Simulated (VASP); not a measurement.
# SrTl (Pm-3m) in VASP: further runs

SrTl is run at these levels: PBEsol; tasks: single point.

Everything below comes from runs of VASP 6.6.1. Logs are shortened: lines on timing, memory, paths and dates and some standing lists are left out, and cuts for length are marked.

## (1) The cell of the first run

It takes space group Pm-3m (No. 221, cubic). The conventional cell has a = 4.032 Å, b = 4.032 Å, c = 4.032 Å, α = 90.00°, β = 90.00°, γ = 90.00°. Within 4.6 Å of Sr (site symmetry m-3m) lie 8 Tl at 3.49 Å and 6 Sr at 4.03 Å. Tl (site symmetry m-3m) has 8 Sr at 3.49 Å and 6 Tl at 4.03 Å within 4.6 Å.

## (2) Single point, PBEsol

Input file INCAR:

```
SYSTEM = SrTl
ALGO = Normal ; EDIFF = 1E-6
ENCUT = 500 ; GGA = PS
GGA_COMPAT = .FALSE. ; ISIF = 2
ISMEAR = 1 ; LASPH = .TRUE.
LCHARG = .FALSE. ; LREAL = .FALSE.
LWAVE = .FALSE. ; NBANDS = 18
NELM = 120 ; PREC = Accurate
SIGMA = 0.5
```

Input file KPOINTS:

```
k-points
0
G
  6 6 6
  0 0 0
```

Input file POSCAR:

```
SrTl
1.0
    4.0320000000      0.0000000000      0.0000000000
    0.0000000000      4.0320000000      0.0000000000
    0.0000000000      0.0000000000      4.0320000000
Sr Tl
1 1
Direct
    0.0000000000      0.0000000000      0.0000000000
    0.5000000000      0.5000000000      0.5000000000
```

Potentials or basis: VASP PAW PBE potentials, release 64 (Sr_sv, Tl_d).

Started as:

```bash
$ cat potpaw_PBE.64/Sr_sv/POTCAR potpaw_PBE.64/Tl_d/POTCAR > POTCAR
$ mpirun -np 1 vasp_std > vasp.out
```

OUTCAR:

```text
SYSTEM = SrTl
   EDIFF = 1E-6
   ENCUT = 500
   GGA = PS
   ISIF = 2
   ISMEAR = 1
   LASPH = .TRUE.
   LREAL = .FALSE.
   NELM = 120
   PREC = Accurate

 ion  position               nearest neighbor table
   1  0.000  0.000  0.000-   2 3.49   2 3.49   2 3.49   2 3.49   2 3.49   2 3.49   2 3.49   2 3.49

   2  0.500  0.500  0.500-   1 3.49   1 3.49   1 3.49   1 3.49   1 3.49   1 3.49   1 3.49   1 3.49

  LATTYP: Found a simple cubic cell.
 ALAT       =     4.0320000000

  Lattice vectors:

 A1 = (   4.0320000000,   0.0000000000,   0.0000000000)
 A2 = (   0.0000000000,   4.0320000000,   0.0000000000)
 A3 = (   0.0000000000,   0.0000000000,   4.0320000000)

Analysis of symmetry for initial positions (statically):
=====================================================================
 Subroutine PRICEL returns:
 Original cell was already a primitive cell.

 Routine SETGRP: Setting up the symmetry group for a
 simple cubic supercell.

 Subroutine GETGRP returns: Found 48 space group operations
 (whereof 48 operations were pure point group operations)
 out of a pool of 48 trial point group operations.

The static configuration has the point symmetry O_h .

Analysis of symmetry for dynamics (positions and initial velocities):
=====================================================================
 Subroutine PRICEL returns:
 Original cell was already a primitive cell.

 Routine SETGRP: Setting up the symmetry group for a
 simple cubic supercell.

 Subroutine GETGRP returns: Found 48 space group operations
 (whereof 48 operations were pure point group operations)
 out of a pool of 48 trial point group operations.

The dynamic configuration has the point symmetry O_h .

 Subroutine INISYM returns: Found 48 space group operations
 (whereof 48 operations are pure point group operations),
 and found     1 'primitive' translations

----------------------------------------------------------------------------------------

                                     Primitive cell

  volume of cell :      65.5483

  direct lattice vectors                    reciprocal lattice vectors
     4.032000000  0.000000000  0.000000000     0.248015873  0.000000000  0.000000000
     0.000000000  4.032000000  0.000000000     0.000000000  0.248015873  0.000000000
     0.000000000  0.000000000  4.032000000     0.000000000  0.000000000  0.248015873

  length of vectors
     4.032000000  4.032000000  4.032000000     0.248015873  0.248015873  0.248015873

  position of ions in fractional coordinates (direct lattice)
     0.000000000  0.000000000  0.000000000
     0.500000000  0.500000000  0.500000000

  ion indices of the primitive-cell ions
   primitive index   ion index
                 1           1
                 2           2

----------------------------------------------------------------------------------------

 KPOINTS: k-points

Automatic generation of k-mesh.
 Grid dimensions read from file:
 generate k-points for:    6    6    6

 Generating k-lattice:

  Cartesian coordinates                     Fractional coordinates (reciprocal lattice)
     0.041335979  0.000000000  0.000000000     0.166666667  0.000000000  0.000000000
     0.000000000  0.041335979  0.000000000     0.000000000  0.166666667  0.000000000
     0.000000000  0.000000000  0.041335979     0.000000000  0.000000000  0.166666667

  Length of vectors
     0.041335979  0.041335979  0.041335979

  Shift w.r.t. Gamma in fractional coordinates (k-lattice)
     0.000000000  0.000000000  0.000000000

 Subroutine IBZKPT returns following result:
 ===========================================

 Found     20 irreducible k-points:

 Following reciprocal coordinates:
            Coordinates               Weight
  0.000000  0.000000  0.000000      1.000000
  0.166667  0.000000  0.000000      6.000000
  0.333333  0.000000  0.000000      6.000000
  0.500000  0.000000  0.000000      3.000000
  0.166667  0.166667  0.000000     12.000000
  0.333333  0.166667  0.000000     24.000000
[... 12 lines left out ...]
  0.500000  0.500000  0.333333      6.000000
  0.500000  0.500000  0.500000      1.000000
   k-points           NKPTS =     20   k-points in BZ     NKDIM =     20   number of bands    NBANDS=     18
   number of dos      NEDOS =    301   number of ions     NIONS =      2
   total plane-waves  NPLWV =  27000
   dimension x,y,z NGX =    30 NGY =   30 NGZ =   30
   dimension x,y,z NGXF=    60 NGYF=   60 NGZF=   60
   ions per type =               1   1
   NGX,Y,Z   is equivalent  to a cutoff of  12.37, 12.37, 12.37 a.u.
   NGXF,Y,Z  is equivalent  to a cutoff of  24.74, 24.74, 24.74 a.u.
 SYSTEM =  SrTl
   PREC   = accura    normal or accurate (medium, high low for compatibility)
   ISTART =      0    job   : 0-new  1-cont  2-samecut
   ICHARG =      2    charge: 1-file 2-atom 10-const
   ISPIN  =      1    spin polarized calculation?
   LNONCOLLINEAR =      F non collinear calculations
   LSORBIT =      F    spin-orbit coupling
   LASPH  =      T    aspherical Exc in radial PAW
   ENCUT  =  500.0 eV  36.75 Ry    6.06 a.u.   7.35  7.35  7.35*2*pi/ulx,y,z
   NELM   =    120;   NELMIN=  2; NELMDL= -5     # of ELM steps
   EDIFF  = 0.1E-05   stopping-criterion for ELM
   LREAL  =      F    real-space projection
   EDIFFG = 0.1E-04   stopping-criterion for IOM
   NSW    =      0    number of steps for IOM
   IBRION =     -1    ionic relax: 0-MD 1-quasi-New 2-CG
   NFREE  =      0    steps in history (QN), initial steepest desc. (CG)
   ISIF   =      2    stress and relaxation
   ISYM   =      2    0-nonsym 1-usesym 2-fastsym
   POTIM  = 0.5000    time-step for ionic-motion
   TEBEG  =    0.0;   TEEND  =   0.0 temperature during run
   PSTRESS=    0.0 pullay stress
   NELECT =      23.0000    total number of electrons
   NUPDOWN=      -1.0000    fix difference up-down
   EMIN   =  10.00;   EMAX   =-10.00  energy-range for DOS
   EFERMI =   0.00;   METHOD = LEGACY
   ISMEAR =     1;   SIGMA  =   0.50  broadening in eV -4-tet -1-fermi 0-gaus
   EFERMI_NEDOS =   21; number of points for ismear=-14 and -15
   IALGO  =     38    algorithm
   IMIX   =      4    mixing-type and parameters
     AMIX     =   0.40;   BMIX     =  1.00
     AMIX_MAG =   1.60;   BMIX_MAG =  1.00
  volume/ion in A,a.u.               =      32.77       221.17
  Fermi-wavevector in a.u.,A,eV,Ry     =   1.154685  2.182039 18.140618  1.333298
  Thomas-Fermi vector in A             =   2.291320
   LORBIT       =      0    0 simple, 1 ext, 2 COOP (PROOUT), +10 PAW based schemes
   GGA     = PS    functional components
   LHFCALC =     F    Hartree Fock is set to
   AEXX    =    0.0000 exact exchange contribution
   IVDW    =     0    specifies the selected vdW correction
   LEPSILON=     F    determine dielectric tensor
   LRPA    =     F    only Hartree local field effects (RPA)
 non-spin polarized calculation
 Methfessel and Paxton  Order N= 1 SIGMA  =   0.50
  energy-cutoff  :      500.00
  volume of cell :       65.55
 maximum number of plane-waves:      1743
 NGX is ok and might be reduce to    30
   NGX = 15   NGY = 15   NGZ = 15

 number of electron      23.0000007 magnetization

 Free energy of the ion-electron system (eV)
  ---------------------------------------------------
  ext. energy  EPLUGINS =         0.00000000
  ---------------------------------------------------
  free energy    TOTEN  =        -5.41155445 eV

  energy without entropy =       -5.43031539  energy(sigma->0) =       -5.41780810

 E-fermi :   4.3837     XC(G=0):  -9.4511

 val. band max:        4.3616323521   @ k =   0.1667   0.1667   0.0000
 cond. band min:       4.3851495217   @ k =   0.1667   0.0000   0.0000
 fundamental gap:      0.0235171696
 Fermi energy:         4.3837040652

 k-point     1 :       0.0000    0.0000    0.0000
  band No.  band energies     occupation
      1     -31.4223      2.00000
      2     -13.3912      2.00000
      3     -13.3912      2.00000
      4     -13.3912      2.00000
      5      -7.0891      2.00000
      6      -7.0891      2.00000
[... 10 lines left out ...]
     17       9.3945     -0.00000
     18       9.3945     -0.00000

 k-point     2 :       0.1667    0.0000    0.0000
  band No.  band energies     occupation
      1     -31.4194      2.00000
      2     -13.4511      2.00000
      3     -13.3878      2.00000
      4     -13.3878      2.00000
      5      -7.0847      2.00000
      6      -7.0490      2.00000
[... 10 lines left out ...]
     17      10.0054     -0.00000
     18      10.0062     -0.00000

 k-point     3 :       0.3333    0.0000    0.0000
  band No.  band energies     occupation
      1     -31.4137      2.00000
      2     -13.5674      2.00000
      3     -13.3810      2.00000
      4     -13.3810      2.00000
      5      -7.0759      2.00000
      6      -6.9866      2.00000
[... 10 lines left out ...]
     17      11.3065     -0.00000
     18      11.3072     -0.00000

 k-point     4 :       0.5000    0.0000    0.0000
  band No.  band energies     occupation
      1     -31.4109      2.00000
      2     -13.6240      2.00000
      3     -13.3776      2.00000
      4     -13.3776      2.00000
      5      -7.0715      2.00000
      6      -6.9921      2.00000
[... 10 lines left out ...]
     17      10.5966     -0.00000
     18      11.1958     -0.00000

 k-point     5 :       0.1667    0.1667    0.0000
  band No.  band energies     occupation
      1     -31.4166      2.00000
      2     -13.4523      2.00000
      3     -13.4382      2.00000
      4     -13.3836      2.00000
      5      -7.0641      2.00000
      6      -7.0267      2.00000
[... 10 lines left out ...]
     17       8.9512     -0.00000
     18      10.7194     -0.00000

 k-point     6 :       0.3333    0.1667    0.0000
  band No.  band energies     occupation
      1     -31.4110      2.00000
      2     -13.5576      2.00000
      3     -13.4333      2.00000
      4     -13.3753      2.00000
      5      -7.0516      2.00000
      6      -7.0082      2.00000
[... 10 lines left out ...]
     17       9.6961     -0.00000
     18      11.5443     -0.00000

 k-point     7 :       0.5000    0.1667    0.0000
  band No.  band energies     occupation
      1     -31.4082      2.00000
      2     -13.6117      2.00000
      3     -13.4279      2.00000
      4     -13.3711      2.00000
      5      -7.0477      2.00000
      6      -7.0185      2.00000
[... 10 lines left out ...]
     17      10.2173     -0.00000
     18      11.1407     -0.00000

 k-point     8 :       0.3333    0.3333    0.0000
  band No.  band energies     occupation
      1     -31.4056      2.00000
      2     -13.5434      2.00000
      3     -13.5299      2.00000
      4     -13.3636      2.00000
      5      -7.0495      2.00000
      6      -7.0245      2.00000
[... 10 lines left out ...]
     17       9.5842     -0.00000
     18      10.9559     -0.00000
[... 145 lines left out ...]
     17      10.5079     -0.00000
     18      11.0029     -0.00000

 k-point    16 :       0.5000    0.5000    0.1667
  band No.  band energies     occupation
      1     -31.3975      2.00000
      2     -13.5705      2.00000
      3     -13.5705      2.00000
      4     -13.4041      2.00000
      5      -7.0756      2.00000
      6      -7.0241      2.00000
[... 10 lines left out ...]
     17      10.6285     -0.00000
     18      10.9731     -0.00000

 k-point    17 :       0.3333    0.3333    0.3333
  band No.  band energies     occupation
      1     -31.3975      2.00000
      2     -13.5200      2.00000
      3     -13.5176      2.00000
      4     -13.5176      2.00000
      5      -7.0486      2.00000
      6      -7.0170      2.00000
[... 10 lines left out ...]
     17      11.3591     -0.00000
     18      11.4196     -0.00000

 k-point    18 :       0.5000    0.3333    0.3333
  band No.  band energies     occupation
      1     -31.3948      2.00000
      2     -13.5684      2.00000
      3     -13.5134      2.00000
      4     -13.5111      2.00000
      5      -7.0519      2.00000
      6      -7.0213      2.00000
[... 10 lines left out ...]
     17      10.7258     -0.00000
     18      11.9138     -0.00000

 k-point    19 :       0.5000    0.5000    0.3333
  band No.  band energies     occupation
      1     -31.3921      2.00000
      2     -13.5622      2.00000
      3     -13.5622      2.00000
      4     -13.5075      2.00000
      5      -7.0420      2.00000
      6      -7.0255      2.00000
[... 10 lines left out ...]
     17      10.7011     -0.00000
     18      10.9699     -0.00000

 k-point    20 :       0.5000    0.5000    0.5000
  band No.  band energies     occupation
      1     -31.3894      2.00000
      2     -13.5580      2.00000
      3     -13.5580      2.00000
      4     -13.5580      2.00000
      5      -7.0260      2.00000
      6      -7.0260      2.00000
[... 10 lines left out ...]
     17      10.7385     -0.00000
     18      10.7386     -0.00000

------------------------ aborting loop because EDIFF is reached ----------------------------------------

  FORCE on cell =-STRESS in cart. coord.  units (eV):
  Direction    XX          YY          ZZ          XY          YZ          ZX
  --------------------------------------------------------------------------------------
  -------------------------------------------------------------------------------------
  Total       -0.0773020     -0.0773020     -0.0773020      0.0000000      0.0000000      0.0000000
  in kB       -1.8894695     -1.8894695     -1.8894695      0.0000000      0.0000000      0.0000000
  external PRESSURE =      -1.8894695 kB  Pullay stress =       0.0000000 kB

 VOLUME and BASIS-vectors are now :
 -----------------------------------------------------------------------------
  energy-cutoff  :      500.00
  volume of cell :       65.55
      direct lattice vectors                 reciprocal lattice vectors
     4.032000000  0.000000000  0.000000000     0.248015873  0.000000000  0.000000000
     0.000000000  4.032000000  0.000000000     0.000000000  0.248015873  0.000000000
     0.000000000  0.000000000  4.032000000     0.000000000  0.000000000  0.248015873

 POSITION                                       TOTAL-FORCE (eV/Angst)
 -----------------------------------------------------------------------------------
      0.00000      0.00000      0.00000         0.000000      0.000000      0.000000
      2.01600      2.01600      2.01600         0.000000      0.000000      0.000000
 -----------------------------------------------------------------------------------
    total drift:                                0.000000      0.000000      0.000000

  FREE ENERGIE OF THE ION-ELECTRON SYSTEM (eV)
  ---------------------------------------------------
  free  energy   TOTEN  =        -5.4115544490 eV

  energy  without entropy=       -5.4303153894  energy(sigma->0) =       -5.41780810
```

Wall time 20 s (1 thread of Intel Xeon Platinum 8259CL at 2.50GHz (Skylake/Cascade Lake), shared host); peak memory 0.17 GiB.

Results:

```
Free energy : -5.4116 eV
Pressure    : -0.2 GPa
```

Caveat: the PAW data sets were made with another functional, which shifts forces and pressure a little; spin-orbit coupling is left out, which moves the levels of the heavy elements.

## (3) Single point, PBEsol

Input file INCAR:

```
PREC     = Accurate       # precision mode
ENCUT    = 500            # plane-wave cutoff, eV
EDIFF    = 1E-6           # SCF threshold, eV
ISMEAR   = 1              # smearing method
SIGMA    = 0.3            # smearing width, eV
LREAL    = False          # projectors in reciprocal space
LASPH    = True           # aspherical terms in the spheres
NELM     = 120            # most SCF steps
ALGO     = Normal         # electronic algorithm
ISIF     = 2              # what is computed and relaxed
LWAVE    = False          # write WAVECAR
LCHARG   = True           # write CHGCAR
GGA      = PS             # functional
LELF     = True           # ELF
LVHAR    = True         
NBANDS   = 18             # bands
GGA_COMPAT= False
```

Input file KPOINTS:

```
Automatic mesh
0
Gamma
  6 6 6
```

POSCAR is that of step 2.

Potentials or basis: VASP PAW PBE potentials, release 64 (Sr_sv, Tl_d).

Started as:

```bash
$ cat potpaw_PBE.64/Sr_sv/POTCAR potpaw_PBE.64/Tl_d/POTCAR > POTCAR
$ mpirun -np 1 vasp_std > vasp.out
```

Run time: 24 s. Hardware: 1 thread of Intel Xeon Platinum 8259CL at 2.50GHz (Skylake/Cascade Lake), shared host; peak memory 0.18 GiB.

Results (log left out):

```
Free energy : -5.4182 eV
Pressure    : -0.1 GPa
```

Levels at points of the mesh, in eV from the Fermi level:
```tsv
k point	band 8	band 9	band 10	band 11	band 12	band 13	band 14	band 15
(0.00, 0.00, 0.00)	-11.39	-11.39	-8.01	1.11	1.11	2.79	2.79	2.79
(0.50, 0.00, 0.00)	-11.38	-11.35	-6.48	-3.10	1.48	1.50	1.50	4.96
(0.50, 0.50, 0.00)	-11.43	-11.26	-6.07	-0.93	-0.93	0.83	3.61	3.61
(0.50, 0.50, 0.50)	-11.26	-11.26	-4.79	-1.56	-1.56	-1.56	4.25	4.25
```

Caveat: the PAW data sets were made with another functional, which shifts forces and pressure a little; spin-orbit coupling is left out, which moves the levels of the heavy elements.

(Continued in part 2 of 2.)
